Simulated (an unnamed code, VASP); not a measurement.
**MnZn in VASP and in the unnamed code**

File INCAR:

```
PREC = Accurate
ENCUT = 600
EDIFF = 1E-6
ISMEAR = -1
SIGMA = 0.05
LREAL = F
LASPH = T
NELM = 150
ALGO = Normal
ISIF = 3
LWAVE = F
LCHARG = F
ISPIN = 2
MAGMOM = 4 0
LORBIT = 11
LMAXMIX = 4
GGA = CA
IBRION = 2
NSW = 100
EDIFFG = -0.005
```

Contents of KPOINTS:

```
Automatic mesh
0
Gamma
  11 11 11
```

Contents of POSCAR:

```
MnZn
1.0
    3.1103993697      0.0000000000      0.0000000000
    0.0000000000      3.1103993697      0.0000000000
    0.0000000000      0.0000000000      3.1103993697
Mn Zn
1 1
Direct
    0.0000000000      0.0000000000      0.0000000000
    0.5000000000      0.5000000000      0.5000000000
```

Input for the unnamed code:

```yaml
crystal:
  lattice:
    - [3.1103993697, 0.0, 0.0]
    - [0.0, 3.1103993697, 0.0]
    - [0.0, 0.0, 3.1103993697]
  atoms:
    - { symbol: Mn, position: [0.0, 0.0, 0.0], spin: 4.0 }
    - { symbol: Zn, position: [0.5, 0.5, 0.5] }
magnetization:
  spin_polarized: true
kpoints:
  mp_grid: { grid: [11, 11, 11] }
scf:
  occupations: { method: fermi_dirac, width: 0.05 }
hamiltonian:
  xc: lda
  pseudopotentials: { kind: paw }
output:
  forces: true
  stress: true
  efg: { contact_densities: true }
relax:
  f_tol: 0.005
  max_steps: 80
  cell: {}
```

Alike in both runs: task relaxation of cell and atoms; functional LDA; k mesh 11 × 11 × 11; occupations fermi-dirac, width 0.05 eV; collinear spin.

|  | VASP | unnamed code |
| --- | --- | --- |
| version | VASP 6.6.1 | unnamed code |
| potentials or method | VASP PAW LDA potentials, release 64 (Mn_pv, Zn) | PAW with the unnamed code's default frozen-core files, scalar-relativistic |
| plane-wave cutoff (eV) | 600 | 420 |
| valence electrons in the cell | 25 | 27 |

|  | VASP | unnamed code | unnamed code less VASP |
| --- | --- | --- | --- |
| net moment per atom (μB) | 1.31 | 1.33 | +0.015 |
| size of the moment on the site where the two differ most (μB) | 2.59 | 2.57 | -0.017 |
| relaxed volume (Å³/atom) | 12.13 | 12.10 | -0.025 |
| relaxed cell length with the largest relative difference (Å) | 2.895 | 2.893 | -0.0020 |
| energy change over the relaxation (meV/atom) | -226 | -222 | +4.4 |

Site moments also hang on the region over which each program counts them. The two sets of potentials don't hold the same shells in valence.

Caveats: the volume moved by over 15 % (VASP). LDA usually gives volumes a few per cent too small. Zero-point motion and thermal expansion aren't in these numbers.

Cost of the runs:

|  | VASP | unnamed code |
| --- | --- | --- |
| wall time | not given | 17 s |
| run on | 1 core | 1 thread |
| processor | Intel Xeon Platinum 8259CL (Skylake/Cascade Lake) | not recorded |
| launch command | `mpirun -np 1 vasp_std > vasp.out` | `dft run input.yaml --threads 1 --pin off --max-ram 3072MiB --backend cpu --events-out ev --progress --plain --runs-dir out` |

Each time is that of a single run on a shared host, so it is rough. The unnamed code's time covers its whole relaxation, of 6 steps. The unnamed code was a development build. These times show the scale of the cost.
